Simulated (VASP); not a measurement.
# TlAgTe2: single point with LDA

TlAgTe2:

```
Tl Te Ag
1.0
    -1.96000    1.96000    7.61000
     1.96000   -1.96000    7.61000
     1.96000    1.96000   -7.61000
Tl Te Ag
1 2 1
Direct
  0.00000 0.00000 0.00000
  0.63100 0.63100 0.00000
  0.36900 0.36900 0.00000
  0.75000 0.25000 0.50000
```

```yaml
Program: VASP 6.6.1
Task: single point
Functional: LDA
Potentials_or_basis: VASP PAW LDA potentials, release 64 (Tl, Te, Ag)
Cutoff: 900 eV
k_mesh: 10 × 10 × 10
Occupations: gaussian, width 0.02 eV
Spin: no spin polarisation
Further_INCAR_settings: ADDGRID = False; ALGO = Normal; EDIFF = 1e-08
```

```
Pressure               : -1.3 GPa
Largest force          : 0.119 eV/Å
Band gap on the k mesh : none (metal or under the smearing width)
```

Forces in eV/Å, atoms in the order of the input:
```
Tl   0.000  0.000  0.000
Te   0.000  0.000 -0.119
Te   0.000  0.000  0.119
Ag   0.000  0.000  0.000
```

Stress tensor (GPa, compression positive):
```
-2.31  0.00  0.00
 0.00 -2.31  0.00
 0.00  0.00  0.65
```

Levels at points of the mesh, in eV from the Fermi level:
| k point | band 9 | band 10 | band 11 | band 12 | band 13 | band 14 | band 15 | band 16 | band 17 |
| --- | --- | --- | --- | --- | --- | --- | --- | --- | --- |
| (0.00, 0.00, 0.00) | -1.78 | -0.42 | -0.30 | -0.30 | 0.16 | 0.16 | 3.11 | 4.75 | 5.27 |
| (0.50, 0.00, 0.00) | -3.71 | -2.33 | -2.08 | -0.03 | 0.60 | 0.72 | 2.44 | 4.33 | 5.02 |
| (0.50, 0.50, 0.00) | -3.23 | -3.03 | -2.18 | -2.15 | -1.53 | -0.80 | 1.40 | 2.02 | 2.43 |
| (0.50, 0.50, 0.50) | -3.06 | -0.81 | -0.81 | 0.19 | 0.94 | 0.94 | 2.47 | 4.98 | 4.98 |

Run time: 43 min on 1 thread of Intel(R) Xeon(R) Platinum 8375C CPU @ 2.90GHz (Ice Lake), on a shared host, peak memory 1.2 GiB.

Spin-orbit coupling is left out, which matters for the levels of Te, Tl.
